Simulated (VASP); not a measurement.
# BaLiF3 (P4/mmm) in VASP: notebook

BaLiF3 is run at these levels: r2SCAN; tasks: single point.

All numbers are computed with VASP 6.6.1; they aren't measurements. Logs are shortened: lines on timing, memory, paths and dates and some standing lists are left out, and cuts for length are marked.

## 1. The cell of the first run

The structure is tetragonal, space group P4/mmm (No. 123). The conventional cell has a = 3.962 Å, b = 3.962 Å, c = 4.062 Å, α = 90.00°, β = 90.00°, γ = 90.00°. Within 3.7 Å of Ba (site symmetry 4/mmm) lie 12 F at 2.80 to 2.84 Å and 8 Li at 3.46 Å. Li (site symmetry 4/mmm) has 6 F at 1.98 to 2.03 Å within 2.6 Å. F (site symmetry mmm) has 2 Li at 1.98 Å within 2.6 Å. F (site symmetry 4/mmm) has 2 Li at 2.03 Å and 4 Ba at 2.80 Å and 8 F at 2.84 Å within 2.9 Å.

## 2. Single point, r2SCAN (uniaxial strain along c: +2.0 %)

Contents of POSCAR:

```
BaLiF3
1.0
    3.9619848865      0.0000000000      0.0000000000
    0.0000000000      3.9619848865      0.0000000000
    0.0000000000      0.0000000000      4.0615322455
Ba Li F
1 1 3
Direct
    0.0000000000      0.0000000000      0.0000000000
    0.5000000000      0.5000000000      0.5000000000
    0.0000000000      0.5000000000      0.5000000000
    0.5000000000      0.5000000000      0.0000000000
    0.5000000000      0.0000000000      0.5000000000
```

Contents of INCAR.step1:

```
PREC = Accurate
ENCUT = 520
ISMEAR = 0
SIGMA = 0.02
LREAL = F
LASPH = T
NELM = 100
NBANDS = 25
GGA = PE
ALGO = Normal
EDIFF = 1E-4
LWAVE = T
LCHARG = F
```

Contents of INCAR.step2:

```
PREC = Accurate
ENCUT = 520
EDIFF = 1E-7
ISMEAR = 0
SIGMA = 0.02
LREAL = F
LASPH = T
NELM = 100
ALGO = Normal
ISIF = 2
LWAVE = F
LCHARG = F
METAGGA = R2SCAN
LMIXTAU = T
NBANDS = 25
ISTART = 1
```

Contents of KPOINTS:

```
regular mesh
0
Gamma
  6 6 6
```

Potentials or basis: VASP PAW PBE potentials, release 64 (Ba_sv, Li_sv, F).

Command:

```bash
$ cat potpaw_PBE.64/Ba_sv/POTCAR potpaw_PBE.64/Li_sv/POTCAR potpaw_PBE.64/F/POTCAR > POTCAR
$ cp INCAR.step1 INCAR
$ mpirun -np 1 vasp_std > vasp.out
$ cp INCAR.step2 INCAR
$ mpirun -np 1 vasp_std > vasp.out
```

OUTCAR:

```text
PREC = Accurate
   ENCUT = 520
   EDIFF = 1E-7
   ISMEAR = 0
   LREAL = F
   LASPH = T
   NELM = 100
   ISIF = 2
   METAGGA = R2SCAN
   ISTART = 1

 ion  position               nearest neighbor table
   1  0.000  0.000  0.000-   4 2.80   4 2.80   4 2.80   4 2.80   5 2.84   3 2.84   3 2.84   3 2.84
                             5 2.84   5 2.84   5 2.84   3 2.84   2 3.46   2 3.46   2 3.46   2 3.46
   2  0.500  0.500  0.500-   3 1.98   5 1.98   5 1.98   3 1.98   4 2.03   4 2.03   1 3.46   1 3.46
                             1 3.46   1 3.46   1 3.46   1 3.46   1 3.46   1 3.46
   3  0.000  0.500  0.500-   2 1.98   2 1.98   1 2.84   1 2.84   1 2.84   1 2.84
   4  0.500  0.500  0.000-   2 2.03   2 2.03   1 2.80   1 2.80   1 2.80   1 2.80
   5  0.500  0.000  0.500-   2 1.98   2 1.98   1 2.84   1 2.84   1 2.84   1 2.84

  LATTYP: Found a simple tetragonal cell.
 ALAT       =     3.9619848865
 C/A-ratio  =     1.0251256282

  Lattice vectors:

 A1 = (   3.9619848865,   0.0000000000,   0.0000000000)
 A2 = (   0.0000000000,   3.9619848865,   0.0000000000)
 A3 = (   0.0000000000,   0.0000000000,   4.0615322455)

Analysis of symmetry for initial positions (statically):
=====================================================================
 Subroutine PRICEL returns:
 Original cell was already a primitive cell.

 Routine SETGRP: Setting up the symmetry group for a
 simple tetragonal supercell.

 Subroutine GETGRP returns: Found 16 space group operations
 (whereof 16 operations were pure point group operations)
 out of a pool of 16 trial point group operations.

The static configuration has the point symmetry D_4h.

Analysis of symmetry for dynamics (positions and initial velocities):
=====================================================================
 Subroutine PRICEL returns:
 Original cell was already a primitive cell.

 Routine SETGRP: Setting up the symmetry group for a
 simple tetragonal supercell.

 Subroutine GETGRP returns: Found 16 space group operations
 (whereof 16 operations were pure point group operations)
 out of a pool of 16 trial point group operations.

The dynamic configuration has the point symmetry D_4h.

 Subroutine INISYM returns: Found 16 space group operations
 (whereof 16 operations are pure point group operations),
 and found     1 'primitive' translations

----------------------------------------------------------------------------------------

                                     Primitive cell

  volume of cell :      63.7552

  direct lattice vectors                    reciprocal lattice vectors
     3.961984886  0.000000000  0.000000000     0.252398742  0.000000000  0.000000000
     0.000000000  3.961984886  0.000000000     0.000000000  0.252398742  0.000000000
     0.000000000  0.000000000  4.061532245     0.000000000  0.000000000  0.246212498

  length of vectors
     3.961984886  3.961984886  4.061532245     0.252398742  0.252398742  0.246212498

  position of ions in fractional coordinates (direct lattice)
     0.000000000  0.000000000  0.000000000
     0.500000000  0.500000000  0.500000000
     0.000000000  0.500000000  0.500000000
     0.500000000  0.500000000  0.000000000
     0.500000000  0.000000000  0.500000000

  ion indices of the primitive-cell ions
   primitive index   ion index
                 1           1
                 2           2
                 3           3
                 4           4
                 5           5

----------------------------------------------------------------------------------------

 KPOINTS: regular mesh

Automatic generation of k-mesh.
 Grid dimensions read from file:
 generate k-points for:    6    6    6

 Generating k-lattice:

  Cartesian coordinates                     Fractional coordinates (reciprocal lattice)
     0.042066457  0.000000000  0.000000000     0.166666667  0.000000000  0.000000000
     0.000000000  0.042066457  0.000000000     0.000000000  0.166666667  0.000000000
     0.000000000  0.000000000  0.041035416     0.000000000  0.000000000  0.166666667

  Length of vectors
     0.042066457  0.042066457  0.041035416

  Shift w.r.t. Gamma in fractional coordinates (k-lattice)
     0.000000000  0.000000000  0.000000000

 Subroutine IBZKPT returns following result:
 ===========================================

 Found     40 irreducible k-points:

 Following reciprocal coordinates:
            Coordinates               Weight
  0.000000  0.000000  0.000000      1.000000
  0.166667  0.000000  0.000000      4.000000
  0.333333  0.000000  0.000000      4.000000
  0.500000  0.000000  0.000000      2.000000
  0.166667  0.166667  0.000000      4.000000
  0.333333  0.166667  0.000000      8.000000
[... 16 lines left out ...]
  0.333333  0.000000  0.333333      8.000000
  0.500000  0.000000  0.333333      4.000000
 [... further k-points ...]
   k-points           NKPTS =     40   k-points in BZ     NKDIM =     40   number of bands    NBANDS=     25
   number of dos      NEDOS =    301   number of ions     NIONS =      5
   total plane-waves  NPLWV =  27000
   dimension x,y,z NGX =    30 NGY =   30 NGZ =   30
   dimension x,y,z NGXF=    60 NGYF=   60 NGZF=   60
   ions per type =               1   1   3
   NGX,Y,Z   is equivalent  to a cutoff of  12.59, 12.59, 12.28 a.u.
   NGXF,Y,Z  is equivalent  to a cutoff of  25.18, 25.18, 24.56 a.u.
 SYSTEM =  unknown system
   PREC   = accura    normal or accurate (medium, high low for compatibility)
   ISTART =      1    job   : 0-new  1-cont  2-samecut
   ICHARG =      0    charge: 1-file 2-atom 10-const
   ISPIN  =      1    spin polarized calculation?
   LNONCOLLINEAR =      F non collinear calculations
   LSORBIT =      F    spin-orbit coupling
   LASPH  =      T    aspherical Exc in radial PAW
   ENCUT  =  520.0 eV  38.22 Ry    6.18 a.u.   7.37  7.37  7.55*2*pi/ulx,y,z
   NELM   =    100;   NELMIN=  2; NELMDL=  0     # of ELM steps
   EDIFF  = 0.1E-06   stopping-criterion for ELM
   LREAL  =      F    real-space projection
   EDIFFG = 0.1E-05   stopping-criterion for IOM
   NSW    =      0    number of steps for IOM
   IBRION =     -1    ionic relax: 0-MD 1-quasi-New 2-CG
   NFREE  =      0    steps in history (QN), initial steepest desc. (CG)
   ISIF   =      2    stress and relaxation
   ISYM   =      2    0-nonsym 1-usesym 2-fastsym
   POTIM  = 0.5000    time-step for ionic-motion
   TEBEG  =    0.0;   TEEND  =   0.0 temperature during run
   PSTRESS=    0.0 pullay stress
   NELECT =      34.0000    total number of electrons
   NUPDOWN=      -1.0000    fix difference up-down
   EMIN   =  10.00;   EMAX   =-10.00  energy-range for DOS
   EFERMI =   0.00;   METHOD = LEGACY
   ISMEAR =     0;   SIGMA  =   0.02  broadening in eV -4-tet -1-fermi 0-gaus
   EFERMI_NEDOS =   21; number of points for ismear=-14 and -15
   IALGO  =     38    algorithm
   IMIX   =      4    mixing-type and parameters
     AMIX     =   0.40;   BMIX     =  1.00
     AMIX_MAG =   1.60;   BMIX_MAG =  1.00
  volume/ion in A,a.u.               =      12.75        86.05
  Fermi-wavevector in a.u.,A,eV,Ry     =   1.327586  2.508774 23.980054  1.762484
  Thomas-Fermi vector in A             =   2.456887
   LORBIT       =      0    0 simple, 1 ext, 2 COOP (PROOUT), +10 PAW based schemes
   METAGGA = R2SCAN    functional components
   LHFCALC =     F    Hartree Fock is set to
   AEXX    =    0.0000 exact exchange contribution
   IVDW    =     0    specifies the selected vdW correction
   LEPSILON=     F    determine dielectric tensor
   LRPA    =     F    only Hartree local field effects (RPA)
 non-spin polarized calculation
 Gauss-broadening in eV      SIGMA  =   0.02
  energy-cutoff  :      520.00
  volume of cell :       63.76
 maximum number of plane-waves:      1759
 NGX is ok and might be reduce to    30
   NGX = 15   NGY = 15   NGZ = 15

 number of electron      33.9999965 magnetization

 Free energy of the ion-electron system (eV)
  ---------------------------------------------------
  ext. energy  EPLUGINS =         0.00000000
  ---------------------------------------------------
  free energy    TOTEN  =       -57.06401229 eV

  energy without entropy =      -57.06401229  energy(sigma->0) =      -57.06401229

 E-fermi :  -0.9346     XC(G=0): -10.6574

 val. band max:       -1.0579294485   @ k =   0.0000   0.0000   0.0000
 cond. band min:       6.1228853765   @ k =   0.0000   0.0000   0.0000
 fundamental gap:      7.1808148250
 Fermi energy:        -0.9346178751

 k-point     1 :       0.0000    0.0000    0.0000
  band No.  band energies     occupation
      1     -43.0388      2.00000
      2     -25.2143      2.00000
      3     -21.7650      2.00000
      4     -21.5079      2.00000
      5     -21.4113      2.00000
      6      -9.7619      2.00000
[... 17 lines left out ...]
     24      16.7921      0.00000
     25      17.2732      0.00000

 k-point     2 :       0.1667    0.0000    0.0000
  band No.  band energies     occupation
      1     -43.0383      2.00000
      2     -25.1687      2.00000
      3     -21.8010      2.00000
      4     -21.5166      2.00000
      5     -21.4410      2.00000
      6      -9.7180      2.00000
[... 17 lines left out ...]
     24      16.3938      0.00000
     25      16.9944      0.00000

 k-point     3 :       0.3333    0.0000    0.0000
  band No.  band energies     occupation
      1     -43.0375      2.00000
      2     -25.0721      2.00000
      3     -21.8985      2.00000
      4     -21.5530      2.00000
      5     -21.4640      2.00000
      6      -9.7249      2.00000
[... 552 lines left out ...]
 k-point    23 :       0.3333    0.0000    0.3333
  band No.  band energies     occupation
      1     -43.0366      2.00000
      2     -24.9807      2.00000
      3     -21.8425      2.00000
      4     -21.6849      2.00000
      5     -21.5159      2.00000
      6      -9.9075      2.00000
[... 17 lines left out ...]
     24      14.6568      0.00000
     25      15.5590      0.00000

 k-point    24 :       0.5000    0.0000    0.3333
  band No.  band energies     occupation
      1     -43.0362      2.00000
      2     -24.9404      2.00000
      3     -21.8596      2.00000
      4     -21.6652      2.00000
      5     -21.5719      2.00000
      6      -9.9375      2.00000
[... 17 lines left out ...]
     24      13.6335      0.00000
     25      15.6853      0.00000

 [... further k-points ...]

------------------------ aborting loop because EDIFF is reached ----------------------------------------

  FORCE on cell =-STRESS in cart. coord.  units (eV):
  Direction    XX          YY          ZZ          XY          YZ          ZX
  --------------------------------------------------------------------------------------
  -------------------------------------------------------------------------------------
  Total        0.2768024      0.2768024     -0.6649052      0.0000000      0.0000000      0.0000000
  in kB        6.9560861      6.9560861    -16.7091656      0.0000000      0.0000000      0.0000000
  external PRESSURE =      -0.9323312 kB  Pullay stress =       0.0000000 kB

 VOLUME and BASIS-vectors are now :
 -----------------------------------------------------------------------------
  energy-cutoff  :      520.00
  volume of cell :       63.76
      direct lattice vectors                 reciprocal lattice vectors
     3.961984886  0.000000000  0.000000000     0.252398742  0.000000000  0.000000000
     0.000000000  3.961984886  0.000000000     0.000000000  0.252398742  0.000000000
     0.000000000  0.000000000  4.061532245     0.000000000  0.000000000  0.246212498

 POSITION                                       TOTAL-FORCE (eV/Angst)
 -----------------------------------------------------------------------------------
      0.00000      0.00000      0.00000         0.000000      0.000000      0.000000
      1.98099      1.98099      2.03077         0.000000      0.000000      0.000000
      0.00000      1.98099      2.03077         0.000000      0.000000      0.000000
      1.98099      1.98099      0.00000         0.000000      0.000000      0.000000
      1.98099      0.00000      2.03077         0.000000      0.000000      0.000000
 -----------------------------------------------------------------------------------
    total drift:                                0.000000      0.000000     -0.000000

  FREE ENERGIE OF THE ION-ELECTRON SYSTEM (eV)
  ---------------------------------------------------
  free  energy   TOTEN  =       -57.0640122908 eV

  energy  without entropy=      -57.0640122908  energy(sigma->0) =      -57.06401229
```

It took 3.2 min on 1 thread of AMD EPYC 7R43 (Zen 3), shared host; peak memory 0.17 GiB.

Results:

```
Free energy            : -57.0640 eV
Band gap on the k mesh : 7.18 eV
```

Levels at points of the mesh, in eV from the valence-band top:
| k point | band 15 | band 16 | band 17 | band 18 | band 19 | band 20 |
| --- | --- | --- | --- | --- | --- | --- |
| (0.00, 0.00, 0.00) | 0.00 | 0.00 | 0.00 | 7.18 | 7.44 | 9.18 |
| (0.50, 0.00, 0.00) | -0.72 | -0.55 | -0.45 | 8.80 | 9.46 | 11.04 |
| (0.50, 0.50, 0.00) | -0.64 | -0.17 | -0.07 | 9.63 | 10.07 | 11.42 |
| (0.00, 0.00, 0.50) | -0.81 | -0.39 | -0.39 | 8.51 | 9.30 | 11.12 |
| (0.50, 0.00, 0.50) | -0.58 | -0.26 | -0.24 | 9.62 | 9.75 | 11.60 |
| (0.50, 0.50, 0.50) | -0.19 | -0.16 | -0.03 | 8.84 | 8.84 | 8.84 |

Caveat: the cell differs from its parent crystal (uniaxial strain along c: +2.0 %); the cutoff is under 1.25 times the usual one of these potentials, so pressure, stress and relaxed cells hold a basis-set (Pulay) error; the PAW data sets were made with another functional, which shifts forces and pressure a little; spin-orbit coupling is left out, which moves the levels of the heavy elements. A k mesh can miss the band edges.

## 3. Single point, r2SCAN (uniaxial strain along c: +3.0 %, then relaxed in part)

POSCAR: that of step 2 with these lines changed.

```diff
@@ -2,5 +2,5 @@
 1.0
-    3.9619848865      0.0000000000      0.0000000000
-    0.0000000000      3.9619848865      0.0000000000
-    0.0000000000      0.0000000000      4.0615322455
+    3.9526569339      0.0000000000      0.0000000000
+    0.0000000000      3.9526569339      0.0000000000
+    0.0000000000      0.0000000000      4.1013511891
 Ba Li F
```

INCAR.step1 is that of step 2.

INCAR.step2: that of step 2 with these lines changed.

```diff
@@ -2,3 +2,3 @@
 ENCUT = 520
-EDIFF = 1E-7
+EDIFF = 1E-6
 ISMEAR = 0
```

Contents of KPOINTS:

```
Automatic mesh
0
Gamma
  6 6 6
```

Potentials or basis: VASP PAW PBE potentials, release 64 (Ba_sv, Li_sv, F).

Command:

```bash
$ cat potpaw_PBE.64/Ba_sv/POTCAR potpaw_PBE.64/Li_sv/POTCAR potpaw_PBE.64/F/POTCAR > POTCAR
$ cp INCAR.step1 INCAR
$ mpirun -np 1 vasp_std > vasp.out
$ cp INCAR.step2 INCAR
$ mpirun -np 1 vasp_std > vasp.out
```

Wall time 2.8 min (1 thread of AMD EPYC 7R43 (Zen 3), shared host); peak memory 0.18 GiB.

Results (log left out):

| Property | Result |
| --- | --- |
| Free energy | -57.0542 eV |
| Band gap on the k mesh | 7.08 eV (least direct gap 7.10 eV) |

Levels at points of the mesh, in eV from the valence-band top:
```
           k point  band 15  band 16  band 17  band 18  band 19  band 20
(0.00, 0.00, 0.00)    -0.03    -0.02    -0.02     7.08     7.47     9.11
(0.50, 0.00, 0.00)    -0.72    -0.61    -0.47     8.78     9.45    10.98
(0.50, 0.50, 0.00)    -0.68    -0.16    -0.04     9.58    10.11    11.29
(0.00, 0.00, 0.50)    -0.86    -0.36    -0.36     8.37     9.20    11.09
(0.50, 0.00, 0.50)    -0.59    -0.29    -0.28     9.56     9.64    11.55
(0.50, 0.50, 0.50)    -0.23    -0.16     0.00     8.79     8.79     8.79
```

Caveat: the cell differs from its parent crystal (uniaxial strain along c: +3.0 %, then relaxed in part); the cutoff is under 1.25 times the usual one of these potentials, so pressure, stress and relaxed cells hold a basis-set (Pulay) error; the PAW data sets were made with another functional, which shifts forces and pressure a little; spin-orbit coupling is left out, which moves the levels of the heavy elements. A k mesh can miss the band edges.

## 4. Single point, r2SCAN (uniaxial strain along c: +3.0 %)

POSCAR: that of step 3 with these lines changed.

```diff
@@ -2,4 +2,4 @@
 1.0
-    3.9526569339      0.0000000000      0.0000000000
-    0.0000000000      3.9526569339      0.0000000000
+    3.9520301506      0.0000000000      0.0000000000
+    0.0000000000      3.9520301506      0.0000000000
     0.0000000000      0.0000000000      4.1013511891
```

INCAR.step1: that of step 3 with these lines changed.

```diff
@@ -6,3 +6,3 @@
 LASPH = T
-NELM = 100
+NELM = 60
 NBANDS = 25
```

INCAR.step2: that of step 3 with these lines changed.

```diff
@@ -7,3 +7,3 @@
 LASPH = T
-NELM = 100
+NELM = 60
 ALGO = Normal
```

Contents of KPOINTS:

```
regular mesh
0
Gamma
  6 6 6
```

Command:

```bash
$ cat potpaw_PBE.64/Ba_sv/POTCAR potpaw_PBE.64/Li_sv/POTCAR potpaw_PBE.64/F/POTCAR > POTCAR
$ cp INCAR.step1 INCAR
$ mpirun -np 1 vasp_std > vasp.out
$ cp INCAR.step2 INCAR
$ mpirun -np 1 vasp_std > vasp.out
```

Run time: 3.1 min. Hardware: 1 thread of AMD EPYC 7R43 (Zen 3), shared host; peak memory 0.18 GiB.

The run converged. Its results:

| Item | Value |
| --- | --- |
| Free energy | -57.0541 eV |
| Band gap on the k mesh | 7.08 eV (least direct gap 7.10 eV) |

Levels at points of the mesh, in eV from the valence-band top:
```tsv
k point	band 15	band 16	band 17	band 18	band 19	band 20
(0.00, 0.00, 0.00)	-0.03	-0.02	-0.02	7.08	7.47	9.11
(0.50, 0.00, 0.00)	-0.72	-0.61	-0.47	8.78	9.45	10.98
(0.50, 0.50, 0.00)	-0.68	-0.16	-0.04	9.58	10.11	11.29
(0.00, 0.00, 0.50)	-0.86	-0.36	-0.36	8.37	9.20	11.09
(0.50, 0.00, 0.50)	-0.59	-0.30	-0.29	9.56	9.64	11.55
(0.50, 0.50, 0.50)	-0.23	-0.16	0.00	8.79	8.79	8.79
```

Caveat: the cell differs from its parent crystal (uniaxial strain along c: +3.0 %); the cutoff is under 1.25 times the usual one of these potentials, so pressure, stress and relaxed cells hold a basis-set (Pulay) error; the PAW data sets were made with another functional, which shifts forces and pressure a little; spin-orbit coupling is left out, which moves the levels of the heavy elements. A k mesh can miss the band edges.

## 5. Summary

```tsv
cell	gap on the mesh (eV)
a = 3.962, b = 3.962, c = 4.062 Å, 5 atoms	7.18
a = 3.953, b = 3.953, c = 4.101 Å, 5 atoms	7.08
a = 3.952, b = 3.952, c = 4.101 Å, 5 atoms	7.08
```

Alike in all rows: task single point; level r2SCAN; potentials or basis VASP PAW PBE potentials, release 64 (Ba_sv, Li_sv, F); no spin polarisation; k mesh 6 × 6 × 6; cutoff (eV) 520; smearing gaussian 0.02 eV.

Caveats: the cutoff is under 1.25 times the usual one of these potentials, so pressure, stress and relaxed cells hold a basis-set (Pulay) error; the PAW data sets were made with another functional, which shifts forces and pressure a little; spin-orbit coupling is left out, which moves the levels of the heavy elements.

Absolute energies hang on the potentials; compare differences alone.
